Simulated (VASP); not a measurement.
# SrO (Fm-3m) in VASP: further runs

The runs below take SrO through single point, relaxation of cell and atoms, with PBE.

All numbers are computed with VASP 6.6.1; they aren't measurements. Logs are shortened: lines on timing, memory, paths and dates and some standing lists are left out, and cuts for length are marked.

## Step 1: The cell of the first run

Symmetry: Fm-3m, No. 225, cubic system. Conventional cell: a = 5.195 Å, b = 5.195 Å, c = 5.195 Å, α = 90.00°, β = 90.00°, γ = 90.00°. Sr (site symmetry m-3m) has 6 O at 2.60 Å within 3.4 Å. Within 3.4 Å of O (site symmetry m-3m) lie 6 Sr at 2.60 Å.

## Step 2: Single point, PBE

INCAR reads:

```
  PREC = Accurate
  ENCUT = 520
  EDIFF = 1E-6
  ISMEAR = 0
  SIGMA = 0.01
  LREAL = F
  LASPH = T
  NELM = 80
  ALGO = Normal
  ISIF = 2
  LWAVE = F
  LCHARG = F
  GGA = PE
  NBANDS = 15
```

KPOINTS reads:

```
regular mesh
0
Gamma
  8 8 8
```

POSCAR reads:

```
SrO
1.0
    0.0000000000      2.5974302389      2.5974302389
    2.5974302389      0.0000000000      2.5974302389
    2.5974302389      2.5974302389      0.0000000000
Sr O
1 1
Direct
    0.5000000000      0.5000000000      0.5000000000
    0.0000000000      0.0000000000      0.0000000000
```

Potentials or basis: VASP PAW PBE potentials, release 64 (Sr_sv, O).

Launch:

```
$ cat potpaw_PBE.64/Sr_sv/POTCAR potpaw_PBE.64/O/POTCAR > POTCAR
$ mpirun -np 1 vasp_std > vasp.out
```

OUTCAR:

```text
PREC = Accurate
   ENCUT = 520
   EDIFF = 1E-6
   ISMEAR = 0
   LREAL = F
   LASPH = T
   NELM = 80
   ISIF = 2
   GGA = PE

 ion  position               nearest neighbor table
   1  0.500  0.500  0.500-   2 2.60   2 2.60   2 2.60   2 2.60   2 2.60   2 2.60
   2  0.000  0.000  0.000-   1 2.60   1 2.60   1 2.60   1 2.60   1 2.60   1 2.60

  LATTYP: Found a face centered cubic cell.
 ALAT       =     5.1948604778

  Lattice vectors:

 A1 = (   0.0000000000,   2.5974302389,   2.5974302389)
 A2 = (   2.5974302389,   0.0000000000,   2.5974302389)
 A3 = (   2.5974302389,   2.5974302389,   0.0000000000)

Analysis of symmetry for initial positions (statically):
=====================================================================
 Subroutine PRICEL returns:
 Original cell was already a primitive cell.

 Routine SETGRP: Setting up the symmetry group for a
 face centered cubic supercell.

 Subroutine GETGRP returns: Found 48 space group operations
 (whereof 48 operations were pure point group operations)
 out of a pool of 48 trial point group operations.

The static configuration has the point symmetry O_h .

Analysis of symmetry for dynamics (positions and initial velocities):
=====================================================================
 Subroutine PRICEL returns:
 Original cell was already a primitive cell.

 Routine SETGRP: Setting up the symmetry group for a
 face centered cubic supercell.

 Subroutine GETGRP returns: Found 48 space group operations
 (whereof 48 operations were pure point group operations)
 out of a pool of 48 trial point group operations.

The dynamic configuration has the point symmetry O_h .

 Subroutine INISYM returns: Found 48 space group operations
 (whereof 48 operations are pure point group operations),
 and found     1 'primitive' translations

----------------------------------------------------------------------------------------

                                     Primitive cell

  volume of cell :      35.0479

  direct lattice vectors                    reciprocal lattice vectors
     0.000000000  2.597430239  2.597430239    -0.192497951  0.192497951  0.192497951
     2.597430239  0.000000000  2.597430239     0.192497951 -0.192497951  0.192497951
     2.597430239  2.597430239  0.000000000     0.192497951  0.192497951 -0.192497951

  length of vectors
     3.673321071  3.673321071  3.673321071     0.333416232  0.333416232  0.333416232

  position of ions in fractional coordinates (direct lattice)
     0.500000000  0.500000000  0.500000000
     0.000000000  0.000000000  0.000000000

  ion indices of the primitive-cell ions
   primitive index   ion index
                 1           1
                 2           2

----------------------------------------------------------------------------------------

 KPOINTS: regular mesh

Automatic generation of k-mesh.
 Grid dimensions read from file:
 generate k-points for:    8    8    8

 Generating k-lattice:

  Cartesian coordinates                     Fractional coordinates (reciprocal lattice)
    -0.024062244  0.024062244  0.024062244     0.125000000  0.000000000  0.000000000
     0.024062244 -0.024062244  0.024062244     0.000000000  0.125000000  0.000000000
     0.024062244  0.024062244 -0.024062244     0.000000000  0.000000000  0.125000000

  Length of vectors
     0.041677029  0.041677029  0.041677029

  Shift w.r.t. Gamma in fractional coordinates (k-lattice)
     0.000000000  0.000000000  0.000000000

 Subroutine IBZKPT returns following result:
 ===========================================

 Found     29 irreducible k-points:

 Following reciprocal coordinates:
            Coordinates               Weight
  0.000000  0.000000  0.000000      1.000000
  0.125000  0.000000  0.000000      8.000000
  0.250000  0.000000  0.000000      8.000000
  0.375000  0.000000  0.000000      8.000000
  0.500000  0.000000  0.000000      4.000000
  0.125000  0.125000  0.000000      6.000000
[... 16 lines left out ...]
  0.500000  0.250000  0.125000     48.000000
 -0.375000  0.250000  0.125000     24.000000
 [... further k-points ...]
   k-points           NKPTS =     29   k-points in BZ     NKDIM =     29   number of bands    NBANDS=     15
   number of dos      NEDOS =    301   number of ions     NIONS =      2
   total plane-waves  NPLWV =  21952
   dimension x,y,z NGX =    28 NGY =   28 NGZ =   28
   dimension x,y,z NGXF=    56 NGYF=   56 NGZF=   56
   ions per type =               1   1
   NGX,Y,Z   is equivalent  to a cutoff of  12.67, 12.67, 12.67 a.u.
   NGXF,Y,Z  is equivalent  to a cutoff of  25.34, 25.34, 25.34 a.u.
 SYSTEM =  unknown system
   PREC   = accura    normal or accurate (medium, high low for compatibility)
   ISTART =      0    job   : 0-new  1-cont  2-samecut
   ICHARG =      2    charge: 1-file 2-atom 10-const
   ISPIN  =      1    spin polarized calculation?
   LNONCOLLINEAR =      F non collinear calculations
   LSORBIT =      F    spin-orbit coupling
   LASPH  =      T    aspherical Exc in radial PAW
   ENCUT  =  520.0 eV  38.22 Ry    6.18 a.u.   6.83  6.83  6.83*2*pi/ulx,y,z
   NELM   =     80;   NELMIN=  2; NELMDL= -5     # of ELM steps
   EDIFF  = 0.1E-05   stopping-criterion for ELM
   LREAL  =      F    real-space projection
   EDIFFG = 0.1E-04   stopping-criterion for IOM
   NSW    =      0    number of steps for IOM
   IBRION =     -1    ionic relax: 0-MD 1-quasi-New 2-CG
   NFREE  =      0    steps in history (QN), initial steepest desc. (CG)
   ISIF   =      2    stress and relaxation
   ISYM   =      2    0-nonsym 1-usesym 2-fastsym
   POTIM  = 0.5000    time-step for ionic-motion
   TEBEG  =    0.0;   TEEND  =   0.0 temperature during run
   PSTRESS=    0.0 pullay stress
   NELECT =      16.0000    total number of electrons
   NUPDOWN=      -1.0000    fix difference up-down
   EMIN   =  10.00;   EMAX   =-10.00  energy-range for DOS
   EFERMI =   0.00;   METHOD = LEGACY
   ISMEAR =     0;   SIGMA  =   0.01  broadening in eV -4-tet -1-fermi 0-gaus
   EFERMI_NEDOS =   21; number of points for ismear=-14 and -15
   IALGO  =     38    algorithm
   IMIX   =      4    mixing-type and parameters
     AMIX     =   0.40;   BMIX     =  1.00
     AMIX_MAG =   1.60;   BMIX_MAG =  1.00
  volume/ion in A,a.u.               =      17.52       118.26
  Fermi-wavevector in a.u.,A,eV,Ry     =   1.260552  2.382099 21.619557  1.588993
  Thomas-Fermi vector in A             =   2.394056
   LORBIT       =      0    0 simple, 1 ext, 2 COOP (PROOUT), +10 PAW based schemes
   GGA     = PE    functional components
   LHFCALC =     F    Hartree Fock is set to
   AEXX    =    0.0000 exact exchange contribution
   IVDW    =     0    specifies the selected vdW correction
   LEPSILON=     F    determine dielectric tensor
   LRPA    =     F    only Hartree local field effects (RPA)
 non-spin polarized calculation
 Gauss-broadening in eV      SIGMA  =   0.01
  energy-cutoff  :      520.00
  volume of cell :       35.05
 maximum number of plane-waves:       960
   NGX = 13   NGY = 13   NGZ = 13

 number of electron      16.0000000 magnetization

 Free energy of the ion-electron system (eV)
  ---------------------------------------------------
  ext. energy  EPLUGINS =         0.00000000
  ---------------------------------------------------
  free energy    TOTEN  =       -12.05464976 eV

  energy without entropy =      -12.05464976  energy(sigma->0) =      -12.05464976

 E-fermi :   1.5940     XC(G=0):  -9.8824

 val. band max:        1.5209576723   @ k =   0.0000   0.0000   0.0000
 cond. band min:       4.8011400617   @ k =   0.5000   0.5000   0.0000
 fundamental gap:      3.2801823893
 Fermi energy:         1.5940229532

 k-point     1 :       0.0000    0.0000    0.0000
  band No.  band energies     occupation
      1     -30.9775      2.00000
      2     -13.5306      2.00000
      3     -12.6456      2.00000
      4     -12.6456      2.00000
      5     -12.6456      2.00000
      6       1.5210      2.00000
      7       1.5210      2.00000
      8       1.5210      2.00000
      9       5.2883      0.00000
     10       7.6628      0.00000
     11       7.6628      0.00000
     12       7.6628      0.00000
     13       9.7617      0.00000
     14       9.7617      0.00000
     15      14.0805      0.00000

 k-point     2 :       0.1250    0.0000    0.0000
  band No.  band energies     occupation
      1     -30.9601      2.00000
      2     -13.9033      2.00000
      3     -12.6570      2.00000
      4     -12.6570      2.00000
      5     -12.3165      2.00000
      6       1.0763      2.00000
      7       1.3348      2.00000
      8       1.3348      2.00000
      9       5.9752      0.00000
     10       7.5153      0.00000
     11       7.9578      0.00000
     12       7.9578      0.00000
     13      10.1484      0.00000
     14      10.1484      0.00000
     15      15.0425      0.00000

 k-point     3 :       0.2500    0.0000    0.0000
  band No.  band energies     occupation
      1     -30.9178      2.00000
      2     -14.4556      2.00000
      3     -12.6842      2.00000
      4     -12.6842      2.00000
      5     -11.8698      2.00000
      6       0.2733      2.00000
      7       0.9316      2.00000
      8       0.9316      2.00000
      9       7.3696      0.00000
     10       7.5564      0.00000
     11       8.7569      0.00000
     12       8.7569      0.00000
     13      11.1185      0.00000
     14      11.1185      0.00000
     15      16.9366      0.00000
[... 343 lines left out ...]
 k-point    23 :       0.5000    0.2500    0.1250
  band No.  band energies     occupation
      1     -30.8530      2.00000
      2     -14.6384      2.00000
      3     -12.9753      2.00000
      4     -12.8038      2.00000
      5     -11.8303      2.00000
      6       0.0163      2.00000
      7       0.6275      2.00000
      8       1.0019      2.00000
      9       7.0162      0.00000
     10       8.5120      0.00000
     11      10.2103      0.00000
     12      10.4200      0.00000
     13      12.3239      0.00000
     14      13.2537      0.00000
     15      15.4509      0.00000

 k-point    24 :      -0.3750    0.2500    0.1250
  band No.  band energies     occupation
      1     -30.8388      2.00000
      2     -14.7021      2.00000
      3     -12.9964      2.00000
      4     -12.8518      2.00000
      5     -11.8009      2.00000
      6      -0.0175      2.00000
      7       0.6854      2.00000
      8       0.7491      2.00000
      9       7.7758      0.00000
     10       8.1303      0.00000
     11      10.5720      0.00000
     12      10.8200      0.00000
     13      12.8289      0.00000
     14      14.1269      0.00000
     15      14.4956      0.00000

 [... further k-points ...]
[... 5 lines left out ...]
  --------------------------------------------------------------------------------------
  -------------------------------------------------------------------------------------
  Total        0.1125201      0.1125201      0.1125201     -0.0000000      0.0000000     -0.0000000
  in kB        5.1437391      5.1437391      5.1437391     -0.0000000      0.0000000     -0.0000000
  external PRESSURE =       5.1437391 kB  Pullay stress =       0.0000000 kB

 VOLUME and BASIS-vectors are now :
 -----------------------------------------------------------------------------
  energy-cutoff  :      520.00
  volume of cell :       35.05
      direct lattice vectors                 reciprocal lattice vectors
     0.000000000  2.597430239  2.597430239    -0.192497951  0.192497951  0.192497951
     2.597430239  0.000000000  2.597430239     0.192497951 -0.192497951  0.192497951
     2.597430239  2.597430239  0.000000000     0.192497951  0.192497951 -0.192497951

 POSITION                                       TOTAL-FORCE (eV/Angst)
 -----------------------------------------------------------------------------------
      2.59743      2.59743      2.59743        -0.000000      0.000000     -0.000000
      0.00000      0.00000      0.00000         0.000000     -0.000000      0.000000
 -----------------------------------------------------------------------------------
    total drift:                                0.000000      0.000000      0.000000

  FREE ENERGIE OF THE ION-ELECTRON SYSTEM (eV)
  ---------------------------------------------------
  free  energy   TOTEN  =       -12.0546497602 eV

  energy  without entropy=      -12.0546497602  energy(sigma->0) =      -12.05464976
```

Wall time 20 s (1 thread of AMD EPYC 7R43 (Zen 3), shared host); peak memory 0.12 GiB.

What came out:

| Property | Result |
| --- | --- |
| Free energy | -12.0546 eV |
| Pressure | 0.5 GPa |
| Band gap on the k mesh | 3.28 eV (least direct gap 3.39 eV) |

A k mesh can miss the band edges.

## Step 3: Relaxation of cell and atoms, PBE

This run uses another cell than the first one, of 16.23 Å³/atom.

INCAR reads:

```
ALGO = Normal
EDIFF = 1E-6
EDIFFG = -0.001
ENCUT = 600
GGA = PE
IBRION = 2
ISIF = 3
ISMEAR = 0
LASPH = True
LCHARG = False
LREAL = False
LWAVE = False
NELM = 60
NSW = 80
PREC = Accurate
SIGMA = 0.01
```

KPOINTS reads:

```
k-points
0
Gamma
  8 8 8
```

POSCAR reads:

```
SrO
1.0
    0.0000000000      2.5321152091      2.5321152091
    2.5321152091      0.0000000000      2.5321152091
    2.5321152091      2.5321152091      0.0000000000
Sr O
1 1
Direct
    0.5000000000      0.5000000000      0.5000000000
    0.0000000000      0.0000000000      0.0000000000
```

Potentials or basis: VASP PAW PBE potentials, release 64 (Sr_sv, O).

Launch:

```
$ cat potpaw_PBE.64/Sr_sv/POTCAR potpaw_PBE.64/O/POTCAR > POTCAR
$ mpirun -np 1 vasp_std > vasp.out
```

It took 2.7 min on 1 thread of AMD EPYC 7R43 (Zen 3), shared host; peak memory 0.15 GiB.

The run converged. Its results:

* Free energy: -12.0539 eV
* Relaxed volume: 17.62 Å³/atom
* Relaxed cell: a = 3.680 Å, b = 3.680 Å, c = 3.680 Å, α = 60.00°, β = 60.00°, γ = 60.00°
* Space group after relaxing (to 0.1 Å): Fm-3m (No. 225)
* Energy gained by relaxing: 33.3 meV/atom
* Ionic steps: 13
* Pressure after relaxing: 0.0 GPa
* Band gap on the k mesh: 3.28 eV (least direct gap 3.39 eV)

The path:
```
step  energy change (eV)  largest force (eV/Å)  pressure (GPa)  volume (Å³)
   1              0.0000                0.0000            8.30        32.47
   2             -0.0541                0.0000           -2.88        36.58
   3             -0.0666                0.0000            0.01        35.24
   4             -0.0666                0.0000           -0.11        35.29
   5             -0.0666                0.0000            0.02        35.23
   6             -0.0666                0.0000            0.02        35.25
   7             -0.0666                0.0000            0.03        35.25
   8             -0.0666                0.0000           -0.05        35.27
   9             -0.0666                0.0000           -0.05        35.26
  10             -0.0666                0.0000           -0.05        35.25
  11             -0.0666                0.0000           -0.03        35.25
  12             -0.0666                0.0000           -0.02        35.25
  13             -0.0666                0.0000           -0.01        35.24
```

Final structure:
```
Sr O
1.0
     0.00000    2.60221    2.60221
     2.60221    0.00000    2.60221
     2.60221    2.60221    0.00000
Sr O
1 1
Direct
  0.50000 0.50000 0.50000
  0.00000 0.00000 0.00000
```

Levels at points of the mesh, in eV from the valence-band top:
```
           k point  band 6  band 7  band 8  band 9  band 10  band 11
(0.00, 0.00, 0.00)    0.00    0.00    0.00    3.73     6.13     6.13
(0.50, 0.00, 0.00)   -2.10   -1.07   -1.07    6.40     8.17     8.64
(0.50, 0.50, 0.00)   -0.49   -0.11   -0.11    3.28     7.53     9.94
```
